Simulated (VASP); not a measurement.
# LaAs (Fm-3m) in VASP: a series of runs, part 2 of 2

VASP 6.6.1. The steps go on from the part before.

## (3) Single point, r2SCAN

This run uses another cell than the first one, of 26.91 Å³/atom.

POSCAR reads:

```
LaAs
1.0
    0.0000000000      2.9966059829      2.9966059829
    2.9966059829      0.0000000000      2.9966059829
    2.9966059829      2.9966059829      0.0000000000
La As
1 1
Direct
    0.5000000000      0.5000000000      0.5000000000
    0.0000000000      0.0000000000      0.0000000000
```

INCAR.step1 reads:

```
SYSTEM = LaAs
PREC = Accurate
ENCUT = 520
ISMEAR = -1
SIGMA = 0.15
LREAL = .FALSE.
LASPH = .TRUE.
NELM = 100
NBANDS = 15
GGA = PE
ALGO = Normal
EDIFF = 1E-4
LWAVE = .TRUE.
LCHARG = .FALSE.
```

INCAR.step2 reads:

```
SYSTEM = LaAs
PREC = Accurate
ENCUT = 520
EDIFF = 1E-6
ISMEAR = -1
SIGMA = 0.15
LREAL = .FALSE.
LASPH = .TRUE.
NELM = 100
ALGO = Normal
ISIF = 2
LWAVE = .FALSE.
LCHARG = .TRUE.
METAGGA = R2SCAN
LMIXTAU = .TRUE.
LELF = .TRUE.
LVHAR = .TRUE.
NBANDS = 15
ISTART = 1
```

KPOINTS reads:

```
Automatic mesh
0
G
  8 8 8
  0 0 0
```

Potentials or basis: VASP PAW PBE potentials, release 64 (La, As).

Launch:

```sh
> cat potpaw_PBE.64/La/POTCAR potpaw_PBE.64/As/POTCAR > POTCAR
> cp INCAR.step1 INCAR
> mpirun -np 1 vasp_std > vasp.out
> cp INCAR.step2 INCAR
> mpirun -np 1 vasp_std > vasp.out
```

It took 2.6 min on 1 thread of Intel Xeon 8259CL, shared host; peak memory 0.21 GiB.

The run converged. Its results:

```yaml
Free_energy: -48.0139 eV
Pressure: 8.5 GPa
Band_gap_on_the_k_mesh: zero (bands 8 and 9 overlap by 0.18 eV)
```

Levels at points of the mesh, in eV from the Fermi level:
```tsv
k point	band 4	band 5	band 6	band 7	band 8	band 9	band 10	band 11	band 12	band 13
(0.00, 0.00, 0.00)	-16.14	-10.58	-0.04	-0.04	-0.04	1.79	1.79	1.79	2.74	2.74
(0.50, 0.00, 0.00)	-16.18	-8.90	-3.56	-2.13	-2.13	2.77	3.15	3.15	3.48	3.48
(0.50, 0.50, 0.00)	-16.36	-10.25	-1.20	-0.29	-0.29	-0.21	3.31	3.34	3.43	3.43
```

Caveat: the cell stands under pressure; semilocal functionals underestimate gaps, and a narrow one can read as zero; the PAW data sets were made with another functional, which shifts forces and pressure a little; spin-orbit coupling is left out, which moves the levels of the heavy elements.

## (4) Single point, r2SCAN

This run uses another cell than the first one, of 27.64 Å³/atom.

POSCAR reads:

```
LaAs
1.0
    0.0000000000      3.0233628092      3.0233628092
    3.0233628092      0.0000000000      3.0233628092
    3.0233628092      3.0233628092      0.0000000000
La As
1 1
Direct
    0.5000000000      0.5000000000      0.5000000000
    0.0000000000      0.0000000000      0.0000000000
```

INCAR.step1 reads:

```
SYSTEM = LaAs
PREC = Accurate
ENCUT = 520
ISMEAR = -1
SIGMA = 0.15
LREAL = .False.
LASPH = .True.
NELM = 60
NBANDS = 15
GGA = PE
ALGO = Normal
EDIFF = 1E-4
LWAVE = .True.
LCHARG = .False.
```

INCAR.step2 reads:

```
SYSTEM = LaAs
PREC = Accurate
ENCUT = 520
EDIFF = 1E-6
ISMEAR = -1
SIGMA = 0.15
LREAL = .False.
LASPH = .True.
NELM = 60
ALGO = Normal
ISIF = 2
LWAVE = .False.
LCHARG = .False.
METAGGA = R2SCAN
LMIXTAU = .True.
NBANDS = 15
ISTART = 1
```

KPOINTS reads:

```
Automatic mesh
0
Gamma
  8 8 8
  0 0 0
```

Potentials or basis: VASP PAW PBE potentials, release 64 (La, As).

Launch:

```sh
> cat potpaw_PBE.64/La/POTCAR potpaw_PBE.64/As/POTCAR > POTCAR
> cp INCAR.step1 INCAR
> mpirun -np 1 vasp_std > vasp.out
> cp INCAR.step2 INCAR
> mpirun -np 1 vasp_std > vasp.out
```

OUTCAR:

```text
SYSTEM = LaAs
   PREC = Accurate
   ENCUT = 520
   EDIFF = 1E-6
   ISMEAR = -1
   LREAL = .False.
   LASPH = .True.
   NELM = 60
   ISIF = 2
   METAGGA = R2SCAN
   ISTART = 1

 ion  position               nearest neighbor table
   1  0.500  0.500  0.500-   2 3.02   2 3.02   2 3.02   2 3.02   2 3.02   2 3.02
   2  0.000  0.000  0.000-   1 3.02   1 3.02   1 3.02   1 3.02   1 3.02   1 3.02

  LATTYP: Found a face centered cubic cell.
 ALAT       =     6.0467256184

[... 618 lines left out ...]
 [... further k-points ...]

------------------------ aborting loop because EDIFF is reached ----------------------------------------

  FORCE on cell =-STRESS in cart. coord.  units (eV):
  Direction    XX          YY          ZZ          XY          YZ          ZX
  --------------------------------------------------------------------------------------
  -------------------------------------------------------------------------------------
  Total        2.0404449      2.0404449      2.0404449      0.0000000      0.0000000      0.0000000
  in kB       59.1472652     59.1472652     59.1472652      0.0000000      0.0000000      0.0000000
  external PRESSURE =      59.1472652 kB  Pullay stress =       0.0000000 kB

 VOLUME and BASIS-vectors are now :
 -----------------------------------------------------------------------------
  energy-cutoff  :      520.00
  volume of cell :       55.27
      direct lattice vectors                 reciprocal lattice vectors
     0.000000000  3.023362809  3.023362809    -0.165378763  0.165378763  0.165378763
     3.023362809  0.000000000  3.023362809     0.165378763 -0.165378763  0.165378763
     3.023362809  3.023362809  0.000000000     0.165378763  0.165378763 -0.165378763

 POSITION                                       TOTAL-FORCE (eV/Angst)
 -----------------------------------------------------------------------------------
      3.02336      3.02336      3.02336        -0.000000      0.000000      0.000000
      0.00000      0.00000      0.00000         0.000000     -0.000000     -0.000000
 -----------------------------------------------------------------------------------
    total drift:                                0.000000     -0.000000     -0.000000

  FREE ENERGIE OF THE ION-ELECTRON SYSTEM (eV)
  ---------------------------------------------------
  free  energy   TOTEN  =       -48.0792950745 eV

  energy  without entropy=      -48.0604111573  energy(sigma->0) =      -48.06985312
```

OUTCAR.step1:

```text
SYSTEM = LaAs
   PREC = Accurate
   ENCUT = 520
   ISMEAR = -1
   LREAL = .False.
   LASPH = .True.
[... 652 lines left out ...]
      3.02336      3.02336      3.02336        -0.000000     -0.000000     -0.000000
      0.00000      0.00000      0.00000         0.000000      0.000000      0.000000
 -----------------------------------------------------------------------------------
    total drift:                                0.000000     -0.000000      0.000000

  FREE ENERGIE OF THE ION-ELECTRON SYSTEM (eV)
  ---------------------------------------------------
  free  energy   TOTEN  =       -12.6475519685 eV

  energy  without entropy=      -12.6199497716  energy(sigma->0) =      -12.63375087
```

It took 2.7 min on 1 thread of Intel Xeon 8259CL, shared host; peak memory 0.21 GiB.

Results:

* Free energy: -48.0793 eV
* Pressure: 5.9 GPa
* Band gap on the k mesh: zero (bands 8 and 9 overlap by 0.11 eV)

Levels at points of the mesh, in eV from the Fermi level:
```tsv
k point	band 5	band 6	band 7	band 8	band 9	band 10	band 11	band 12
(0.00, 0.00, 0.00)	-10.53	-0.05	-0.05	-0.05	1.78	1.78	1.78	2.69
(0.50, 0.00, 0.00)	-8.96	-3.50	-2.08	-2.08	2.69	3.04	3.04	3.35
(0.50, 0.50, 0.00)	-10.19	-1.27	-0.34	-0.34	-0.16	3.19	3.22	3.30
```

Caveat: the cell stands under pressure; semilocal functionals underestimate gaps, and a narrow one can read as zero; the PAW data sets were made with another functional, which shifts forces and pressure a little; spin-orbit coupling is left out, which moves the levels of the heavy elements.

## (5) Single point, r2SCAN

This run uses another cell than the first one, of 28.36 Å³/atom.

POSCAR reads:

```
LaAs
1.0
    0.0000000000      3.0496542402      3.0496542402
    3.0496542402      0.0000000000      3.0496542402
    3.0496542402      3.0496542402      0.0000000000
La As
1 1
Direct
    0.5000000000      0.5000000000      0.5000000000
    0.0000000000      0.0000000000      0.0000000000
```

INCAR.step1 reads:

```
ALGO     = Normal         # electronic algorithm
EDIFF    = 1E-4           # SCF threshold, eV
ENCUT    = 520            # plane-wave cutoff, eV
GGA      = PE             # functional
ISMEAR   = -1             # smearing method
LASPH    = T              # aspherical terms in the spheres
LCHARG   = F              # write CHGCAR
LREAL    = F              # projectors in reciprocal space
LWAVE    = T              # write WAVECAR
NBANDS   = 15             # bands
NELM     = 80             # most SCF steps
PREC     = Accurate       # precision mode
SIGMA    = 0.15           # smearing width, eV
```

INCAR.step2 reads:

```
ALGO     = Normal         # electronic algorithm
EDIFF    = 1E-7           # SCF threshold, eV
ENCUT    = 520            # plane-wave cutoff, eV
ISIF     = 2              # what is computed and relaxed
ISMEAR   = -1             # smearing method
ISTART   = 1            
LASPH    = T              # aspherical terms in the spheres
LCHARG   = F              # write CHGCAR
LMIXTAU  = T            
LREAL    = F              # projectors in reciprocal space
LWAVE    = F              # write WAVECAR
METAGGA  = R2SCAN         # meta-GGA
NBANDS   = 15             # bands
NELM     = 80             # most SCF steps
PREC     = Accurate       # precision mode
SIGMA    = 0.15           # smearing width, eV
```

KPOINTS reads:

```
k-points
0
Gamma
  8 8 8
```

Launch:

```sh
> cat potpaw_PBE.64/La/POTCAR potpaw_PBE.64/As/POTCAR > POTCAR
> cp INCAR.step1 INCAR
> mpirun -np 1 vasp_std > vasp.out
> cp INCAR.step2 INCAR
> mpirun -np 1 vasp_std > vasp.out
```

It took 2.9 min on 1 thread of Intel Xeon 8259CL, shared host; peak memory 0.21 GiB.

Results (log left out):

```yaml
Free_energy: -48.1225 eV
Pressure: 3.6 GPa
Band_gap_on_the_k_mesh: zero (bands 8 and 9 overlap by 0.04 eV)
```

Levels at points of the mesh, in eV from the Fermi level:
```csv
k point,band 5,band 6,band 7,band 8,band 9,band 10,band 11,band 12
"(0.00, 0.00, 0.00)",-10.49,-0.08,-0.08,-0.08,1.77,1.77,1.77,2.64
"(0.50, 0.00, 0.00)",-9.02,-3.45,-2.03,-2.03,2.61,2.93,2.93,3.22
"(0.50, 0.50, 0.00)",-10.14,-1.33,-0.38,-0.38,-0.12,3.07,3.10,3.17
```

Caveat: the cell stands under pressure; semilocal functionals underestimate gaps, and a narrow one can read as zero; the PAW data sets were made with another functional, which shifts forces and pressure a little; spin-orbit coupling is left out, which moves the levels of the heavy elements.

## (6) Single point, r2SCAN

This run uses another cell than the first one, of 29.09 Å³/atom.

POSCAR reads:

```
LaAs
1.0
    0.0000000000      3.0755000000      3.0755000000
    3.0755000000      0.0000000000      3.0755000000
    3.0755000000      3.0755000000      0.0000000000
La As
1 1
Direct
    0.5000000000      0.5000000000      0.5000000000
    0.0000000000      0.0000000000      0.0000000000
```

INCAR.step1 reads:

```
SYSTEM = LaAs
  PREC = Accurate
  ENCUT = 520
  ISMEAR = -1
  SIGMA = 0.15
  LREAL = .FALSE.
  LASPH = .TRUE.
  NELM = 100
  NBANDS = 15
  GGA = PE
  ALGO = Normal
  EDIFF = 1E-4
  LWAVE = .TRUE.
  LCHARG = .FALSE.
```

INCAR.step2 reads:

```
SYSTEM = LaAs
  PREC = Accurate
  ENCUT = 520
  EDIFF = 1E-7
  ISMEAR = -1
  SIGMA = 0.15
  LREAL = .FALSE.
  LASPH = .TRUE.
  NELM = 100
  ALGO = Normal
  ISIF = 2
  LWAVE = .FALSE.
  LCHARG = .FALSE.
  METAGGA = R2SCAN
  LMIXTAU = .TRUE.
  NBANDS = 15
  ISTART = 1
```

KPOINTS reads:

```
regular mesh
0
G
  8 8 8
  0 0 0
```

Potentials or basis: VASP PAW PBE potentials, release 64 (La, As).

Launch:

```sh
> cat potpaw_PBE.64/La/POTCAR potpaw_PBE.64/As/POTCAR > POTCAR
> cp INCAR.step1 INCAR
> mpirun -np 1 vasp_std > vasp.out
> cp INCAR.step2 INCAR
> mpirun -np 1 vasp_std > vasp.out
```

Wall time 3.1 min (1 thread of Intel Xeon 8259CL, shared host); peak memory 0.21 GiB.

Results (log left out):

- Free energy: -48.1461 eV
- Pressure: 1.6 GPa
- Band gap on the k mesh: 0.02 eV (least direct gap 0.35 eV)

Levels at points of the mesh, in eV from the valence-band top:
```tsv
k point	band 6	band 7	band 8	band 9	band 10	band 11
(0.00, 0.00, 0.00)	0.00	0.00	0.00	1.85	1.85	1.85
(0.50, 0.00, 0.00)	-3.30	-1.90	-1.90	2.63	2.92	2.92
(0.50, 0.50, 0.00)	-1.29	-0.33	-0.33	0.02	3.04	3.07
```

Caveat: the smearing spreads over this small gap; semilocal functionals underestimate gaps, and a narrow one can read as zero; the PAW data sets were made with another functional, which shifts forces and pressure a little; spin-orbit coupling is left out, which moves the levels of the heavy elements.

## (7) The runs side by side

```tsv
cell	gap on the mesh (eV)	pressure (GPa)
a = 4.199 Å, angles 60.0°, 2 atoms	none	11.4
a = 4.238 Å, angles 60.0°, 2 atoms	none	8.5
a = 4.276 Å, angles 60.0°, 2 atoms	none	5.9
a = 4.313 Å, angles 60.0°, 2 atoms	none	3.6
a = 4.349 Å, angles 60.0°, 2 atoms	0.02	1.6
```

Alike in all rows: task single point; level r2SCAN; potentials or basis VASP PAW PBE potentials, release 64 (La, As); no spin polarisation; k mesh 8 × 8 × 8; cutoff (eV) 520; smearing fermi-dirac 0.15 eV.

Caveats: semilocal functionals underestimate gaps, and a narrow one can read as zero; the PAW data sets were made with another functional, which shifts forces and pressure a little; spin-orbit coupling is left out, which moves the levels of the heavy elements; the cell stands under pressure (at least some runs); the smearing spreads over this small gap (at least some runs).

Absolute energies hang on the potentials; compare differences alone.
